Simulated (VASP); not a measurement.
**Si: single point with r2SCAN**

Crystal: Si.

```
Si
1.0
     0.00000    2.94994    2.30095
     2.94994    0.00000    2.30095
     2.94994    2.94994    0.00000
Si
2
Direct
  0.50000 0.50000 0.50000
  0.75000 0.75000 0.75000
```

This cell differs from its parent crystal: ratio of the length along z to the lengths across it x 0.78, volume and fractional coordinates fixed.

```
Program                : VASP 6.6.1
Task                   : single point
Functional             : r2SCAN
Potentials or basis    : VASP PAW PBE potentials, release 64 (Si)
Cutoff                 : 520 eV
k mesh                 : 10 × 10 × 10
Occupations            : gaussian, width 0.05 eV
Spin                   : no spin polarisation
Dipole correction      : no
Further INCAR settings : ALGO = Normal; EDIFF = 1e-07; NBANDS = 11
```

```json
{
  "Pressure": "-2.0 GPa",
  "Band gap on the k mesh": "zero (band 4 reaches 6.83 eV, above the bottom of band 5 at 5.07 eV)"
}
```

Stress tensor (GPa, compression positive):
```
-6.85  0.00  0.00
 0.00 -6.85  0.00
 0.00  0.00  7.75
```

Levels at points of the mesh, in eV from the Fermi level:
```
           k point  band 2  band 3  band 4  band 5  band 6  band 7
(0.00, 0.00, 0.00)   -0.47   -0.47    1.00    2.35    3.36    3.41
(0.50, 0.00, 0.00)   -7.25   -2.27   -0.42    0.70    2.69    5.77
(0.50, 0.50, 0.00)   -7.19   -4.17   -4.17   -0.25   -0.25   10.39
(0.50, 0.00, 0.50)   -8.64   -2.15   -2.15    1.81    1.81    8.09
```

Run time: 3.5 min on 1 thread of Intel(R) Xeon(R) Platinum 8259CL CPU @ 2.50GHz (Skylake/Cascade Lake), with other jobs on the host, peak memory 0.18 GiB.

Caveat: the PAW data sets were made with another functional, which shifts forces and pressure a little.
